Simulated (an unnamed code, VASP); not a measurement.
## Cross-check of Zn14Ga26O53 (partly crystallised 48Ga2O3-52ZnO (mol %)) between VASP and the unnamed code

Aim: how closely do two programs agree when they are given the same cell, functional and k mesh? The cell is taken from a series of runs on this material, whose earlier steps may have relaxed, scaled, displaced or heated it; both programs get it as it stands.

Calculated with the unnamed code; plane waves, with VASP 6.6.1 beside it; LDA.

**1. Set-up**

The cell holds 93 atoms: 26 Ga, 14 Zn and 53 O. Cell: a = 10.050 Å, b = 10.050 Å, c = 10.050 Å, α = 90.0°, β = 90.0°, γ = 90.0°. As first built, before any earlier steps moved the atoms or strained the cell (in the runner's words): 93 atoms (26 Fe, 14 Zn, 53 O) placed at random at 4.69 g/cm^3, melted at 5000 K for 10 ps at fixed volume with the Morse and Coulomb pair potential with partial charges (Pedone, Malavasi, Menziani, Cormack and Segre, J. Phys. Chem. B 110, 11780 (2006)). Quenched from 5000 K to 300 K at 20 K/ps and fixed volume, held 10 ps at zero pressure, then minimised at fixed cell. Then Fe was replaced by Ga and the cell scaled by 1.005 (the potential has no terms for the new elements, so the cell is a start for a DFT relaxation).

**2. The unnamed code: single point, LDA, pair 1**

The unnamed code runs on its default PAW (the set named soft_2) files.

With cell and atoms fixed, the geometry can't cause a difference; cores, projectors, grids and the points listed under the comparison can.

The input, input.yaml:

```yaml
crystal:
  lattice:
    - [10.05029, 0.0, 0.0]
    - [0.0, 10.05029, 0.0]
    - [0.0, 0.0, 10.05029]
  atoms:
    - { symbol: Ga, position: [0.54815, 0.49623, 0.48993] }
    - { symbol: Ga, position: [0.47513, 0.21185, 0.13609] }
    - { symbol: Ga, position: [0.33124, 0.23315, 0.39329] }
    - { symbol: Ga, position: [0.19208, 0.74996, 0.21751] }
    - { symbol: Ga, position: [0.10664, 0.04591, 0.1416] }
    - { symbol: Ga, position: [0.79224, 0.12964, 0.04634] }
    - { symbol: Ga, position: [0.73807, 0.36966, 0.25728] }
    - { symbol: Ga, position: [0.94214, 0.77402, 0.41827] }
    - { symbol: Ga, position: [0.96403, 0.55388, 0.2388] }
    - { symbol: Ga, position: [0.12946, 0.65549, 0.96101] }
    - { symbol: Ga, position: [0.61425, 0.01169, 0.74255] }
    - { symbol: Ga, position: [0.15762, 0.98223, 0.42321] }
    - { symbol: Ga, position: [0.89031, 0.9937, 0.60516] }
    - { symbol: Ga, position: [0.83529, 0.06338, 0.31883] }
    - { symbol: Ga, position: [0.36136, 0.86119, 0.95864] }
    - { symbol: Ga, position: [0.21058, 0.54416, 0.48966] }
    - { symbol: Ga, position: [0.31851, 0.16012, 0.89368] }
    - { symbol: Ga, position: [0.41918, 0.78364, 0.46028] }
    - { symbol: Ga, position: [0.82881, 0.74429, 0.82244] }
    - { symbol: Ga, position: [0.67804, 0.80482, 0.52552] }
    - { symbol: Ga, position: [0.07271, 0.97394, 0.87952] }
    - { symbol: Ga, position: [0.14435, 0.43628, 0.74029] }
    - { symbol: Ga, position: [0.87785, 0.51826, 0.6164] }
    - { symbol: Ga, position: [0.05131, 0.28377, 0.33763] }
    - { symbol: Ga, position: [0.01856, 0.32597, 0.03586] }
    - { symbol: Ga, position: [0.88466, 0.83367, 0.12484] }
    - { symbol: Zn, position: [0.10696, 0.19398, 0.61934] }
    - { symbol: Zn, position: [0.2639, 0.41582, 0.08221] }
    - { symbol: Zn, position: [0.46782, 0.9321, 0.23554] }
    - { symbol: Zn, position: [0.41477, 0.68333, 0.72794] }
[... 57 atom lines left out ...]
    - { symbol: O, position: [0.02455, 0.69307, 0.10726] }
    - { symbol: O, position: [0.30326, 0.80158, 0.60021] }
    - { symbol: O, position: [0.17898, 0.3562, 0.4641] }
    - { symbol: O, position: [0.01595, 0.78864, 0.8405] }
    - { symbol: O, position: [0.84596, 0.46249, 0.1211] }
    - { symbol: O, position: [0.25804, 0.09353, 0.53366] }
kpoints:
  mp_grid: { grid: [1, 1, 1] }
hamiltonian:
  xc: lda
scf:
  occupations: { method: fixed }
output:
  forces: true
```

Run with:

```bash
> dft run input.yaml --threads 4 --pin off --max-ram 8192MiB --backend cpu --events-out ev --progress --plain --runs-dir out
```

Numbers of over 12 decimals in the logs are rounded to 6 here.

Output:

```text
Engine: dft, aarch64-unknown-linux-gnu
Pseudopotentials: kind: paw
Pseudopotential: Ga, paw, valence charge 13, recommended cutoff 420 eV (normal), Ga.paw
Pseudopotential: Zn, paw, valence charge 12, recommended cutoff 420 eV (normal), Zn.paw
Pseudopotential: O, paw, valence charge 6, recommended cutoff 420 eV (normal), O.paw
Functional definition: SPW92
  exchange = slater_x
  correlation = pw_c
Crystal: 93 atoms, lattice volume = 1015.163 Å³
Basis set: ecut = 420 eV, 19933 PW (Γ)
Bands: 505, of which v1, the nominal top of the filled ones, is band 412 counted from 1 (411 counted from 0)
Symmetry: 1 space group operations
Space group: P1 (ITA 1), of the structure as read, at distance tolerance 1.0e-4 Å
k-points: 1
Non-local potential: Ga, projectors of the file, l = 0: 2, l = 1: 2, l = 2: 3, l = 3: 1
Non-local potential: Zn, projectors of the file, l = 0: 2, l = 1: 2, l = 2: 3, l = 3: 1
Non-local potential: O, projectors of the file, l = 0: 2, l = 1: 2, l = 2: 1
PAW form: soft (Blöchl's): semilocal exchange-correlation on the pseudo side does not see the compensation charge
PAW frozen core: Ga, regenerated for the run's functional, and the local potential with it (the file was generated under x = pbe(κ = 0.804, μ = 0.219515), c = pbe(β = 0.066725))
PAW frozen core: Zn, regenerated for the run's functional, and the local potential with it (the file was generated under x = pbe(κ = 0.804, μ = 0.219515), c = pbe(β = 0.066725))
PAW frozen core: O, regenerated for the run's functional, and the local potential with it (the file was generated under x = pbe(κ = 0.804, μ = 0.219515), c = pbe(β = 0.066725))
PAW one-centre angular grid: Ga, 590 points (default); XC on 64 Gauss nodes
PAW one-centre angular grid: Zn, 590 points (default); XC on 64 Gauss nodes
PAW one-centre angular grid: O, 110 points (default); XC on 64 Gauss nodes
Initial density: superposition of atomic densities (neutral atoms: chi_scale 0, normalization atom), corrected by the library's trained network
Initial wavefunctions: pseudopotential atomic-orbital guess
Functional: x = slater, c = lda
SCF iter   1: F=—  HF=-171276.729683 eV  |F-HF|=—  |Δ(HF+E_count)|=         —  Δρ=1.86e-2  dr2=3.01e0  ethr=1.77e-3  ⟨swp⟩=5.0  Hψ=1507  notcnv=0  defer=91
preconditioner: auto → Resta (q_TF=auto, 2.635 Å⁻¹)  ε∞=5.5  [insulator: Δε(μ)=0.918 eV  Ē_g=15.794 eV  n_scr=304 (ndim 8)  ℏωp=33.5 eV  f_vac=0.064  ε∞_Penn≈5.5]
SCF iter   2: F=—  HF=-171275.906196 eV  |F-HF|=—  |Δ(HF+E_count)|=   8.23e-1  Δρ=4.05e-3  dr2=1.02e-1  ethr=3.66e-4  ⟨swp⟩=3.0  Hψ=964  notcnv=0  defer=91
SCF iter   3: F=—  HF=-171275.881312 eV  |F-HF|=—  |Δ(HF+E_count)|=   2.49e-2  Δρ=2.02e-3  dr2=3.83e-2  ethr=1.23e-5  ⟨swp⟩=4.0  Hψ=808  notcnv=0  defer=91
SCF iter   4: F=—  HF=-171275.872322 eV  |F-HF|=—  |Δ(HF+E_count)|=   8.99e-3  Δρ=9.61e-4  dr2=7.91e-3  ethr=4.64e-6  ⟨swp⟩=3.0  Hψ=782  notcnv=0  defer=91
SCF iter   5: F=—  HF=-171275.869552 eV  |F-HF|=—  |Δ(HF+E_count)|=   2.77e-3  Δρ=2.20e-4  dr2=8.49e-4  ethr=9.60e-7  ⟨swp⟩=2.0  Hψ=815  notcnv=0  defer=91
SCF iter   6: F=—  HF=-171275.869602 eV  |F-HF|=—  |Δ(HF+E_count)|=   5.04e-5  Δρ=2.00e-4  dr2=3.39e-4  ethr=1.03e-7  ⟨swp⟩=2.0  Hψ=781  notcnv=0  defer=90
SCF iter   7: F=—  HF=-171275.869483 eV  |F-HF|=—  |Δ(HF+E_count)|=   1.19e-4  Δρ=4.44e-5  dr2=2.46e-5  ethr=4.12e-8  ⟨swp⟩=2.0  Hψ=779  notcnv=0  defer=89
SCF iter   8: F=—  HF=-171275.870719 eV  |F-HF|=—  |Δ(HF+E_count)|=   1.24e-3  Δρ=2.89e-5  dr2=9.29e-6  ethr=2.99e-9  ⟨swp⟩=2.0  Hψ=916  notcnv=0  defer=89
SCF iter   9: F=—  HF=-171275.870719 eV  |F-HF|=—  |Δ(HF+E_count)|=   2.78e-7  Δρ=1.54e-5  dr2=2.47e-6  ethr=1.13e-9  ⟨swp⟩=2.0  Hψ=828  notcnv=0  defer=89
SCF iter  10: F=—  HF=-171275.870719 eV  |F-HF|=—  |Δ(HF+E_count)|=   6.24e-8  Δρ=4.41e-6  dr2=3.43e-7  ethr=3.00e-10  ⟨swp⟩=2.0  Hψ=791  notcnv=0  defer=89
SCF iter  11: F=—  HF=-171275.870719 eV  |F-HF|=—  |Δ(HF+E_count)|=   1.99e-7  Δρ=4.26e-6  dr2=1.79e-7  ethr=1.21e-11  ⟨swp⟩=4.0  Hψ=1696  notcnv=0
SCF iter  12: F=-171275.870719 eV  HF=-171275.870719 eV  |F-HF|=6.40e-10  |Δ(HF+E_count)|=   6.96e-9  Δρ=1.56e-6  dr2=3.42e-8  ethr=1.21e-11  ⟨swp⟩=4.0  Hψ=1652  notcnv=0
SCF 1 converged in 12 iterations: F = -171275.870719 eV  dr2 = 3.42e-8
  greatest PAW one-centre occupation: 0.998 electrons in one spin orbital (limit 2), on the Ga atom at site 12 (counted from 0), in its partial waves of l = 2
SCF converged after 12 iterations
Free energy (F): -171275.870719 eV
Harris-Foulkes:  -171275.870719 eV  (|F-HF|=6.40e-10)
Internal energy: -171275.870719 eV  (E = F + TS)
E sigma→0 (E₀):  -171275.870719 eV
Fermi energy:    7.939133 eV
--- Per-component energies (eV) ---
  E_band       = -563.084523
  E_kinetic    = 14076.166234
  E_local      = -95047.106997  (includes V_loc(G=0)·N_el)
  E_nonlocal   = 22668.864988
  E_hartree    = 41846.484302
  E_xc         = -7457.044696
  E_vxc        = -7133.582341  (∫ρ·V_xc dr)
  E_paw        = -82432.428619  (= ΣΔE_a)
  E_vpaw       = -18820.488026  (= ΣTr[D̂ρ^β])
  E_aug_tail   = 0.123296  (compensation charges beyond the density's cutoff)
  E_ewald      = -65002.806521
  E_core_change = 71.877295  (= ΣΔE_core)
  E_smearing   = -0.000000  (= −TS)
  E_closure    = -0.000000  (closes the sum)
  Σ components = -171275.870719   (vs F -171275.870719, Δ=0.00e0)
--- Forces (eV/Å), atoms counted from 1 ---
  atom   1  Ga     0.89672235    -0.13983040     0.15383489
  atom   2  Ga    -0.30311356     0.16677565    -0.55763700
  atom   3  Ga    -0.13891132     0.14398378    -0.73488948
  atom   4  Ga    -0.26007341     0.24230054    -0.33700084
  atom   5  Ga    -0.21431266     0.16578166    -0.15646018
  atom   6  Ga    -0.53954639    -0.32055560     0.33485506
  atom   7  Ga     0.14327594    -0.33212343    -0.67940368
  atom   8  Ga     0.27098593     0.33005884     0.01649190
  atom   9  Ga     0.01971859    -0.28414807    -0.05160239
  atom  10  Ga     0.24640023    -0.09682478     0.04578385
  atom  11  Ga    -0.03631282     0.27497878     0.64522047
  atom  12  Ga    -0.29418751     0.30883366    -0.73463987
  atom  13  Ga     0.09397946    -0.12460294    -0.25641507
  atom  14  Ga     0.41784799     0.52660725    -0.62580405
  atom  15  Ga    -0.28577204     0.58208665     0.17157566
  atom  16  Ga     0.03914431    -0.69469265     0.11007871
  atom  17  Ga     0.34881360     0.32500857     1.25620424
  atom  18  Ga    -0.71546627    -1.03543837    -0.26663066
  atom  19  Ga     0.24681529    -0.01497483     0.74183614
  atom  20  Ga    -0.01128768    -0.09211954     0.30967607
  atom  21  Ga    -0.48584649    -0.17833103     0.06277117
  atom  22  Ga     0.48508512     0.21379519     0.36875243
  atom  23  Ga    -0.89113471     0.16010292     0.34157009
  atom  24  Ga    -0.36183699    -0.10705851    -0.30901561
[...]
atom  86  O     -0.40722392     0.12979486     0.02913178
  atom  87  O     -0.28501979     0.05498399    -0.05459660
  atom  88  O      0.21572223    -0.25832157     0.20097034
  atom  89  O      0.47320947     0.09683612     0.35187451
  atom  90  O      0.33163423    -0.12522819    -0.61843703
  atom  91  O      0.16750647    -0.20582276    -0.00333185
  atom  92  O     -0.65112127    -0.36989245     0.19517563
  atom  93  O      0.01974098     0.15958515    -0.54368424
  max |Σ_I F_I| component: 1.91e-4 eV/Å
```

Elapsed: 21 s, on 4 threads of Arm Neoverse V1, shared host; peak memory 1.5 GiB.

**3. VASP: single point, LDA, pair 1**

The same cell, functional (in two slightly different forms) and mesh now go to VASP, with its own data sets.

Lines of VASP's logs that name or quote its potential files are left out.

The input, INCAR:

```
SYSTEM = Zn14Ga26O53
PREC = Accurate
ENCUT = 520
EDIFF = 1E-06
NELM = 120
ISMEAR = 0
SIGMA = 0.01
LREAL = Auto
ALGO = Normal
GGA = PW92
NBANDS = 480
LORBIT = 11
LWAVE = .FALSE.
LCHARG = .FALSE.
ISIF = 2
LASPH = .TRUE.
GGA_COMPAT = .FALSE.
EFERMI = MIDGAP
NCORE = 2
```

The input, POSCAR:

```
Zn14Ga26O53
1.0
   10.0502900000      0.0000000000      0.0000000000
    0.0000000000     10.0502900000      0.0000000000
    0.0000000000      0.0000000000     10.0502900000
Ga Zn O
26 14 53
Direct
    0.5481500000      0.4962300000      0.4899300000
    0.4751300000      0.2118500000      0.1360900000
    0.3312400000      0.2331500000      0.3932900000
    0.1920800000      0.7499600000      0.2175100000
    0.1066400000      0.0459100000      0.1416000000
    0.7922400000      0.1296400000      0.0463400000
    0.7380700000      0.3696600000      0.2572800000
    0.9421400000      0.7740200000      0.4182700000
    0.9640300000      0.5538800000      0.2388000000
    0.1294600000      0.6554900000      0.9610100000
    0.6142500000      0.0116900000      0.7425500000
    0.1576200000      0.9822300000      0.4232100000
    0.8903100000      0.9937000000      0.6051600000
    0.8352900000      0.0633800000      0.3188300000
    0.3613600000      0.8611900000      0.9586400000
    0.2105800000      0.5441600000      0.4896600000
    0.3185100000      0.1601200000      0.8936800000
    0.4191800000      0.7836400000      0.4602800000
    0.8288100000      0.7442900000      0.8224400000
    0.6780400000      0.8048200000      0.5255200000
    0.0727100000      0.9739400000      0.8795200000
    0.1443500000      0.4362800000      0.7402900000
    0.8778500000      0.5182600000      0.6164000000
    0.0513100000      0.2837700000      0.3376300000
    0.0185600000      0.3259700000      0.0358600000
    0.8846600000      0.8336700000      0.1248400000
    0.1069600000      0.1939800000      0.6193400000
    0.2639000000      0.4158200000      0.0822100000
    0.4678200000      0.9321000000      0.2355400000
    0.4147700000      0.6833300000      0.7279400000
[... 57 atom lines left out ...]
    0.0245500000      0.6930700000      0.1072600000
    0.3032600000      0.8015800000      0.6002100000
    0.1789800000      0.3562000000      0.4641000000
    0.0159500000      0.7886400000      0.8405000000
    0.8459600000      0.4624900000      0.1211000000
    0.2580400000      0.0935300000      0.5336600000
```

The input, KPOINTS:

```
Automatic mesh
0
Gamma
1 1 1
0 0 0
```

PAW data sets: Ga_d, Zn and O (LDA family, release 64).

Run with:

```bash
> mpirun -np 8 vasp_gam
```

Output:

```text
[banner, memory and clock lines left out]
running    8 mpi-ranks, on    1 nodes
[...]
|                                                                             |
|               ----> ADVICE to this user running VASP <----                  |
|                                                                             |
|     You enforced a specific xc type in the INCAR file but a different       |
|     [... a line on the potential file left out ...]
|     I HOPE YOU KNOW WHAT YOU ARE DOING!                                     |
|                                                                             |

 LDA part: xc-table for (Slater(with rela. corr.)+PW92), standard interpolation
 POSCAR, INCAR and KPOINTS ok, starting setup
[...]
entering main loop
       N       E                     dE             d eps       ncg     rms          rms(c)
DAV:   1     0.219518233156E+05    0.21952E+05   -0.30690E+05   960   0.345E+03
DAV:   2     0.534870336306E+04   -0.16603E+05   -0.15723E+05   960   0.102E+03
DAV:   3     0.288791246155E+03   -0.50599E+04   -0.47660E+04  1128   0.390E+02
DAV:   4    -0.547985134976E+03   -0.83678E+03   -0.81648E+03   984   0.163E+02
[...]
DAV:  22    -0.575546629323E+03    0.10871E-05   -0.10312E-05   976   0.171E-02    0.237E-02
DAV:  23    -0.575546626654E+03    0.26688E-05   -0.80084E-06   920   0.352E-02    0.827E-03
DAV:  24    -0.575546626712E+03   -0.57989E-07   -0.53900E-06   856   0.145E-02
   1 F= -.57554663E+03 E0= -.57554663E+03  d E =0.000000E+00
```

Hardware: 8 MPI ranks of AMD EPYC 9R45 (Zen 5), shared host.

Parts of OUTCAR (step 3):

```text
  Total      -52.6558210    -70.8713334    -31.6947179     11.2802128     15.0314236     -6.0628407
  in kB      -83.1038590   -111.8524254    -50.0220738     17.8029551     23.7232900     -9.5686564
  external PRESSURE =     -81.6594527 kB  Pullay stress =       0.0000000 kB

 POSITION                                       TOTAL-FORCE (eV/Angst)
 -----------------------------------------------------------------------------------
      5.50907      4.98726      4.92394         0.854230     -0.135688      0.141636
      4.77519      2.12915      1.36774        -0.316213      0.167477     -0.546280
      3.32906      2.34323      3.95268        -0.164112      0.132566     -0.722350
      1.93046      7.53732      2.18604        -0.267833      0.245877     -0.324048
      1.07176      0.46141      1.42312        -0.217154      0.145959     -0.149132
      7.96224      1.30292      0.46573        -0.507413     -0.295786      0.355134
      7.41782      3.71519      2.58574         0.143435     -0.323922     -0.665883
      9.46878      7.77913      4.20373         0.295233      0.343252     -0.004060
      9.68878      5.56665      2.40001         0.033434     -0.276035     -0.034064
      1.30111      6.58786      9.65843         0.231305     -0.101776      0.037313
      6.17339      0.11749      7.46284        -0.024169      0.269835      0.630142
[...]
8.28536      2.85066      5.23238        -0.244573      0.008223     -0.525848
      5.82103      1.39840      4.81158        -0.016501     -0.155946     -0.326658
[...]
-----------------------------------------------------------------------------------
    total drift:                                0.030587      0.013625     -0.012881

  FREE ENERGIE OF THE ION-ELECTRON SYSTEM (eV)
  ---------------------------------------------------
  free  energy   TOTEN  =      -575.5466267121 eV

  energy  without entropy=     -575.5466267121  energy(sigma->0) =     -575.54662671

[... 3 further parts left out ...]
[key lines of the parts left out:]
E-fermi :   3.6667
```

The run ends at a pressure of -8.17 GPa, with forces up to 1.3 eV/Å.

**4. Side by side**

Known differences besides the potentials themselves: fixed occupations in the unnamed code, narrow Gaussian smearing in VASP; the cutoff is 420 eV in the unnamed code and 520 eV in VASP (PREC = Accurate, projectors in real space); VASP's log shows a relativistic correction to its local exchange, the unnamed code's none. Total energies have different zeros and are not compared.

Compared:

```csv
quantity,unnamed code,VASP,difference
gap on the k mesh (eV),0.955,0.959,-0.004
```

Forces on 10 of the 93 atoms, those with the largest forces and the largest differences (eV/Å; atoms numbered as in POSCAR):

```csv
atom,"unnamed code x, y, z","VASP x, y, z"
Ga17,"0.349, 0.325, 1.256","0.330, 0.311, 1.252"
Ga18,"-0.715, -1.035, -0.267","-0.712, -1.026, -0.271"
Zn37,"1.077, 0.542, 0.175","1.004, 0.545, 0.157"
O43,"0.060, 0.147, -1.163","0.046, 0.175, -1.129"
O47,"1.035, 0.154, 0.183","0.973, 0.101, 0.178"
O54,"0.015, -0.920, 0.649","-0.053, -0.936, 0.618"
O55,"0.441, -1.020, 0.263","0.437, -1.035, 0.287"
O63,"0.023, 1.204, 0.469","0.059, 1.220, 0.477"
O65,"-0.298, -0.675, 0.243","-0.240, -0.619, 0.211"
O77,"0.161, 0.241, 0.191","0.130, 0.160, 0.192"
```

The forces differ by 25 meV/Å r.m.s., which is 6.5 % of the r.m.s. force of 0.385 eV/Å (both taken over all components). A gap on the mesh is an upper bound, since the band edges may lie between its points.

[end of part 1 of 2]

[Lines on the potential files, build, host, timing and source positions are cut from VASP's logs without a mark.]

[Logs are printed without paths, hosts, clocks, repeated set-up lines and the standing remarks that a program may print on its own settings, such as how far it seeks lower states.]

[Hosts, paths, dates, database ids (printed as entryN), source tags and the programs' standing remarks are cut or masked in the printed files.]

[VASP runs that did not converge can be left out without a line of their own.]
